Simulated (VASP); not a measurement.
# La12Sb4O11 (a cell with a defect) in VASP: further runs

Runs on La12Sb4O11 (a cell with a defect). Level: r2SCAN. Tasks: single point.

Everything below comes from runs of VASP 6.6.1. Logs are shortened: lines on timing, memory, paths and dates and some standing lists are left out, and cuts for length are marked.

### Step 1. The cell of the first run

The cell holds a defect, 27 atoms: a = 8.247 Å, b = 7.247 Å, c = 11.102 Å, α = 81.94°, β = 79.30°, γ = 73.47°.

### Step 2. Single point, r2SCAN

The input, POSCAR:

```
La12Sb4O11
1.0
    0.0000000000     -8.2470808700      0.0000000000
   -6.9476323700     -2.0617702200      0.0027968600
   -1.0170352400     -2.0617702200    -10.8609003700
La Sb O
12 4 11
Direct
    0.1777363726      0.2849977031      0.9397026721
    0.3108122813      0.7252643142      0.0657864853
    0.1874598650      0.8471996791      0.4048808431
    0.3092158512      0.1557751189      0.5966801518
    0.3991967392      0.6189648745      0.7177200686
    0.0914725167      0.3875671389      0.2936623910
    0.6902666281      0.2890551326      0.9607535371
    0.7898769464      0.7253384820      0.0398883753
    0.6877549053      0.8137286569      0.4217468837
    0.8069554718      0.1934896978      0.5762236049
    0.9081382455      0.6305909857      0.7018268666
    0.5930518617      0.3708729746      0.2966327072
    0.4461010459      0.0433828121      0.2010079516
    0.0481586531      0.9608449927      0.7972872464
    0.9446284958      0.0430114828      0.1699852898
    0.5476682846      0.9698601562      0.8278131883
    0.3418898750      0.4890738110     -0.0570108470
    0.2844651262      0.5634505981      0.2999545877
    0.2124303507      0.4471096772      0.6901376726
    0.4058488218      0.8128939759      0.5254690087
    0.0911740469      0.1809883522      0.4758866229
    0.8890452731      0.4747303688      0.9053136867
    0.6033241535      0.5294973303      0.0940323449
    0.7896601877      0.4918305736      0.3667532567
    0.7034861711      0.5015219280      0.6504986185
    0.9131646972      0.8327156380      0.5122731817
    0.5815815483      0.1692115736      0.4866893242
```

The input, INCAR.step1:

```
SYSTEM = La12Sb4O11
PREC = Accurate ; ENCUT = 520
ISMEAR = 0 ; SIGMA = 0.01
LREAL = Auto ; LASPH = .TRUE.
NELM = 100 ; NBANDS = 128
GGA = PE ; ALGO = Normal
EDIFF = 1E-4 ; LWAVE = .TRUE.
LCHARG = .FALSE.
```

The input, INCAR.step2:

```
SYSTEM = La12Sb4O11
PREC = Accurate ; ENCUT = 520
EDIFF = 1E-6 ; ISMEAR = 0
SIGMA = 0.01 ; LREAL = Auto
LASPH = .TRUE. ; NELM = 100
ALGO = Normal ; ISIF = 2
LWAVE = .FALSE. ; LCHARG = .TRUE.
METAGGA = R2SCAN ; LMIXTAU = .TRUE.
LELF = .TRUE. ; LVHAR = .TRUE.
NBANDS = 128 ; ISTART = 1
```

The input, KPOINTS:

```
Automatic mesh
0
G
  1 1 1
  0 0 0
```

Potentials or basis: VASP PAW PBE potentials, release 64 (La, Sb, O).

Launch:

```bash
$ cat potpaw_PBE.64/La/POTCAR potpaw_PBE.64/Sb/POTCAR potpaw_PBE.64/O/POTCAR > POTCAR
$ cp INCAR.step1 INCAR
$ mpirun -np 1 vasp_gam > vasp.out
$ cp INCAR.step2 INCAR
$ mpirun -np 1 vasp_gam > vasp.out
```

OUTCAR:

```text
SYSTEM = La12Sb4O11
   PREC = Accurate
   ENCUT = 520
   EDIFF = 1E-6
   ISMEAR = 0
   LREAL = Auto
   LASPH = .TRUE.
   NELM = 100
   ISIF = 2
   METAGGA = R2SCAN
   ISTART = 1

 ion  position               nearest neighbor table
   1  0.178  0.285  0.940-  17 2.28  22 2.46  16 3.39  15 3.48  14 3.50
   2  0.311  0.725  0.066-  17 2.26  23 2.48  18 2.69  15 3.35  13 3.45  16 3.56
   3  0.187  0.847  0.405-  18 2.37  20 2.38  26 2.38  21 2.51  13 3.27  15 3.48
   4  0.309  0.156  0.597-  19 2.35  27 2.37  21 2.39  20 2.57  14 3.26  16 3.42
   5  0.399  0.619  0.718-  19 2.32  20 2.39  25 2.42  17 2.55  14 3.30  16 3.56
   6  0.091  0.388  0.294-  18 2.32  21 2.34  24 2.40  13 3.36  15 3.59
   7  0.690  0.289  0.961-  23 2.31  22 2.35  15 3.39  16 3.47  14 3.59  13 3.61
   8  0.790  0.725  0.040-  23 2.32  22 2.38  16 3.35  13 3.48  15 3.51  14 3.65
   9  0.688  0.814  0.422-  26 2.32  24 2.37  20 2.40  27 2.63  13 3.40  15 3.68
  10  0.807  0.193  0.576-  27 2.32  25 2.36  21 2.38  26 2.66  14 3.40  16 3.67
  11  0.908  0.631  0.702-  25 2.34  22 2.38  26 2.39  19 2.47  14 3.31  16 3.48
  12  0.593  0.371  0.297-  24 2.34  23 2.38  27 2.39  18 2.53  13 3.32  15 3.40
  13  0.446  0.043  0.201-   3 3.27  12 3.32   6 3.36   9 3.40   2 3.45   8 3.48   7 3.61
  14  0.048  0.961  0.797-   4 3.26   5 3.30  11 3.31  10 3.40   1 3.50   7 3.59   8 3.65
  15  0.945  0.043  0.170-   2 3.35   7 3.39  12 3.40   3 3.48   1 3.48   8 3.51   6 3.59   9 3.68

  16  0.548  0.970  0.828-   8 3.35   1 3.39   4 3.42   7 3.47  11 3.48   5 3.56   2 3.56  10 3.67

  17  0.342  0.489  0.943-   2 2.26   1 2.28   5 2.55
  18  0.284  0.563  0.300-   6 2.32   3 2.37  12 2.53   2 2.69
  19  0.212  0.447  0.690-   5 2.32   4 2.35  11 2.47
  20  0.406  0.813  0.525-   3 2.38   5 2.39   9 2.40   4 2.57
  21  0.091  0.181  0.476-   6 2.34  10 2.38   4 2.39   3 2.51
  22  0.889  0.475  0.905-   7 2.35  11 2.38   8 2.38   1 2.46
  23  0.603  0.529  0.094-   7 2.31   8 2.32  12 2.38   2 2.48
  24  0.790  0.492  0.367-  12 2.34   9 2.37   6 2.40
  25  0.703  0.502  0.650-  11 2.34  10 2.36   5 2.42
  26  0.913  0.833  0.512-   9 2.32   3 2.38  11 2.39  10 2.66
  27  0.582  0.169  0.487-  10 2.32   4 2.37  12 2.39   9 2.63

  Warning from LATTYP: Got some problem with cell dimensions!
  Tried to take original basis but could not verify dimensions!
  LATTYP: Found a triclinic cell.
 ALAT       =     7.2471028564
 B/A-ratio  =     2.3424362681
 C/A-ratio  =     4.3578182318
 COS(alpha) =     0.0059123773
 COS(beta)  =     0.6318633795
 COS(gamma) =     0.7620710328

  Lattice vectors:

 A1 = (   6.9476323700,   2.0617702200,  -0.0027968600)
 A2 = (  12.8782295000,   2.0617702200, -10.8664940900)
 A3 = (  15.9293352200,  16.4941617500,  21.7162070200)

Analysis of symmetry for initial positions (statically):
=====================================================================
[... 162 lines left out ...]
   NUPDOWN=      -1.0000    fix difference up-down
   EMIN   =  10.00;   EMAX   =-10.00  energy-range for DOS
   EFERMI =   0.00;   METHOD = LEGACY
   ISMEAR =     0;   SIGMA  =   0.01  broadening in eV -4-tet -1-fermi 0-gaus
   EFERMI_NEDOS =   21; number of points for ismear=-14 and -15
   IALGO  =     38    algorithm
   IMIX   =      4    mixing-type and parameters
     AMIX     =   0.40;   BMIX     =  1.00
     AMIX_MAG =   1.60;   BMIX_MAG =  1.00
  volume/ion in A,a.u.               =      23.05       155.54
  Fermi-wavevector in a.u.,A,eV,Ry     =   1.154039  2.180818 18.120328  1.331807
  Thomas-Fermi vector in A             =   2.290679
   LORBIT       =      0    0 simple, 1 ext, 2 COOP (PROOUT), +10 PAW based schemes
   METAGGA = R2SCAN    functional components
   LHFCALC =     F    Hartree Fock is set to
   AEXX    =    0.0000 exact exchange contribution
   IVDW    =     0    specifies the selected vdW correction
   LEPSILON=     F    determine dielectric tensor
   LRPA    =     F    only Hartree local field effects (RPA)
 non-spin polarized calculation
 Gauss-broadening in eV      SIGMA  =   0.01
  energy-cutoff  :      520.00
  volume of cell :      622.33
 maximum number of plane-waves:      8395
 NGX is ok and might be reduce to    64
   NGX = 31   NGY = 27   NGZ = 41

 number of electron     218.0000011 magnetization

 Free energy of the ion-electron system (eV)
  ---------------------------------------------------
  ext. energy  EPLUGINS =         0.00000000
  ---------------------------------------------------
  free energy    TOTEN  =      -603.90632932 eV

  energy without entropy =     -603.90632932  energy(sigma->0) =     -603.90632932

 E-fermi :   8.1034     XC(G=0): -10.2721

 val. band max:        7.9739201721   @ k =   0.0000   0.0000   0.0000
 cond. band min:       8.7978747048   @ k =   0.0000   0.0000   0.0000
 fundamental gap:      0.8239545327
 Fermi energy:         8.1033996798

 k-point     1 :       0.0000    0.0000    0.0000
  band No.  band energies     occupation
      1     -26.5556      2.00000
      2     -26.2402      2.00000
      3     -26.2131      2.00000
      4     -26.1683      2.00000
      5     -26.1313      2.00000
      6     -26.1249      2.00000
[... 113 lines left out ...]
    120       9.4990      0.00000
    121       9.5782      0.00000
 [bands above 121 left out]

------------------------ aborting loop because EDIFF is reached ----------------------------------------

  FORCE on cell =-STRESS in cart. coord.  units (eV):
  Direction    XX          YY          ZZ          XY          YZ          ZX
  --------------------------------------------------------------------------------------
  -------------------------------------------------------------------------------------
  Total       -3.9226279      5.0206613      3.3543614      0.1769864      1.8395871      0.9821648
  in kB      -10.0987684     12.9256450      8.6357718      0.4556499      4.7359996      2.5285740
  external PRESSURE =       3.8208828 kB  Pullay stress =       0.0000000 kB

 VOLUME and BASIS-vectors are now :
 -----------------------------------------------------------------------------
  energy-cutoff  :      520.00
  volume of cell :      622.33
      direct lattice vectors                 reciprocal lattice vectors
     0.000000000 -8.247080870  0.000000000     0.035991391 -0.121255025  0.019648048
    -6.947632370 -2.061770220  0.002796860    -0.143928500  0.000000000  0.013477737
    -1.017035240 -2.061770220-10.860900370    -0.000037064  0.000000000 -0.092069927

 POSITION                                       TOTAL-FORCE (eV/Angst)
 -----------------------------------------------------------------------------------
     -2.93577     -3.99086    -10.20522        -0.179493     -0.067023     -0.123579
     -5.10578     -4.19426     -0.71247         0.108358      0.131948      0.003611
     -6.29781     -4.12750     -4.39500        -0.020734      0.014122     -0.024302
     -1.68911     -4.10152     -6.48005         0.014423      0.013764     -0.050936
     -5.03029     -6.04815     -7.79336        -0.001484      0.009038     -0.084249
     -2.99134     -2.15892     -3.18835        -0.047827      0.051343     -0.129983
[... 19 lines left out ...]
     -6.30640    -10.30400     -5.56142         0.038719      0.029506     -0.012640
     -1.67060     -6.14867     -5.28541        -0.020715      0.030032     -0.012709
 -----------------------------------------------------------------------------------
    total drift:                                0.004202      0.003156      0.000727

  FREE ENERGIE OF THE ION-ELECTRON SYSTEM (eV)
  ---------------------------------------------------
  free  energy   TOTEN  =      -603.9063293227 eV

  energy  without entropy=     -603.9063293227  energy(sigma->0) =     -603.90632932
```

OUTCAR.step1:

```text
SYSTEM = La12Sb4O11
   PREC = Accurate
   ENCUT = 520
   ISMEAR = 0
   LREAL = Auto
   LASPH = .TRUE.
[... 410 lines left out ...]
     -2.99134     -2.15892     -3.18835        -0.056201      0.034757     -0.146904
[... 19 lines left out ...]
     -6.30640    -10.30400     -5.56142         0.030588      0.025489     -0.014528
     -1.67060     -6.14867     -5.28541        -0.020787      0.025915     -0.017336
 -----------------------------------------------------------------------------------
    total drift:                                0.010275      0.007949      0.005835

  FREE ENERGIE OF THE ION-ELECTRON SYSTEM (eV)
  ---------------------------------------------------
  free  energy   TOTEN  =      -201.0824634041 eV

  energy  without entropy=     -201.0824634041  energy(sigma->0) =     -201.08246340
```

OSZICAR.step1:

```text
N       E                     dE             d eps       ncg     rms          rms(c)
DAV:   1     0.402457884583E+04    0.40246E+04   -0.83023E+04   256   0.280E+03
DAV:   2     0.177564808999E+04   -0.22489E+04   -0.21369E+04   320   0.590E+02
DAV:   3     0.491530539680E+03   -0.12841E+04   -0.12626E+04   376   0.364E+02
DAV:   4    -0.946715350267E+02   -0.58620E+03   -0.56902E+03   464   0.239E+02
DAV:   5    -0.214670569897E+03   -0.12000E+03   -0.11948E+03   496   0.144E+02    0.284E+01
DAV:   6    -0.197686722226E+03    0.16984E+02   -0.19294E+02   488   0.568E+01    0.122E+01
DAV:   7    -0.200655437757E+03   -0.29687E+01   -0.35035E+01   504   0.280E+01    0.739E+00
DAV:   8    -0.201065601311E+03   -0.41016E+00   -0.10118E+01   512   0.148E+01    0.334E+00
DAV:   9    -0.200983899254E+03    0.81702E-01   -0.30727E+00   488   0.724E+00    0.118E+00
DAV:  10    -0.201055404110E+03   -0.71505E-01   -0.67221E-01   504   0.425E+00    0.759E-01
DAV:  11    -0.201074692771E+03   -0.19289E-01   -0.18656E-01   504   0.197E+00    0.543E-01
DAV:  12    -0.201081226843E+03   -0.65341E-02   -0.72084E-02   488   0.154E+00    0.210E-01
DAV:  13    -0.201081598894E+03   -0.37205E-03   -0.20727E-02   496   0.667E-01    0.770E-02
DAV:  14    -0.201082336379E+03   -0.73748E-03   -0.83002E-03   456   0.433E-01    0.873E-02
DAV:  15    -0.201082395371E+03   -0.58992E-04   -0.20826E-03   304   0.208E-01    0.651E-02
DAV:  16    -0.201082447633E+03   -0.52262E-04   -0.11905E-03   328   0.188E-01    0.262E-02
DAV:  17    -0.201082463404E+03   -0.15771E-04   -0.25558E-04   248   0.103E-01
   1 F= -.20108246E+03 E0= -.20108246E+03  d E =-.135218E-34
```

Run time: 19 min. Hardware: 1 thread of Intel Xeon Platinum 8259CL at 2.50GHz (Skylake/Cascade Lake), shared host; peak memory 0.74 GiB.

What came out:

| Quantity | Value |
| --- | --- |
| Free energy | -603.9063 eV |
| Pressure | 0.4 GPa |
| Largest force | 1.269 eV/Å |

Forces on the atoms (eV/Å):
```
La  -0.179 -0.067 -0.124
La   0.108  0.132  0.004
La  -0.021  0.014 -0.024
La   0.014  0.014 -0.051
La  -0.001  0.009 -0.084
La  -0.048  0.051 -0.130
La  -0.089  0.124  0.005
La  -0.024  0.113 -0.084
La  -0.061  0.020 -0.025
La   0.018  0.036 -0.011
La   0.002 -0.017 -0.007
La   0.007  0.032  0.005
Sb  -0.014  0.087  0.042
Sb   0.016 -0.021 -0.062
Sb  -0.104  0.017 -0.004
Sb   0.019  0.044 -0.002
O    0.212 -0.894  0.876
O   -0.025  0.042  0.067
O   -0.023  0.008  0.038
O    0.020  0.031  0.024
O    0.060  0.028 -0.083
O   -0.010  0.039 -0.007
O    0.003  0.046 -0.041
O    0.009  0.048 -0.100
O    0.093  0.006 -0.195
O    0.039  0.030 -0.013
O   -0.021  0.030 -0.013
```

Caveat: the k points lie up to 0.91 Å⁻¹ apart; the PAW data sets were made with another functional, which shifts forces and pressure a little; spin-orbit coupling is left out, which moves the levels of the heavy elements.

[end of part 1 of 2]
